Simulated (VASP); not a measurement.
LaAg, 2 atoms in the cell. The structure is cubic, space group Pm-3m (No. 221). Conventional cell: a = 3.760 Å, b = 3.760 Å, c = 3.760 Å, α = 90.00°, β = 90.00°, γ = 90.00°. La (site symmetry m-3m) has 8 Ag at 3.26 Å as nearest neighbours. Ag (site symmetry m-3m) has 8 La at 3.26 Å as nearest neighbours. 

```yaml
Program: VASP 6.6.1
Task: relaxation of cell and atoms
Functional: rSCAN
Potentials_or_basis: VASP PAW PBE potentials, release 64 (La, Ag)
Cutoff: 600 eV
k_mesh: 7 × 7 × 7
Occupations: methfessel-paxton, width 0.1 eV
Spin: no spin polarisation
Further_INCAR_settings: ALGO = Normal; EDIFF = 1e-06; IBRION = 2; EDIFFG = -0.01; NSW = 60; ISIF = 3
```

Potentials or basis: VASP PAW PBE potentials, release 64 (La, Ag).

Command:

```sh
$ cat potpaw_PBE.64/La/POTCAR potpaw_PBE.64/Ag/POTCAR > POTCAR
$ mpirun -np 1 vasp_std > vasp.out
```

Hardware: 1 thread of AMD EPYC 9R45 96-Core Processor (Zen 5), with other jobs on the host.

**Question.** How long does it take, and how much memory?

**Answer.** It took 110 s on 1 thread of AMD EPYC 9R45 96-Core Processor (Zen 5), with other jobs on the host, peak memory 0.17 GiB. Counts: scf iterations 41, k points 20, ion steps 3.
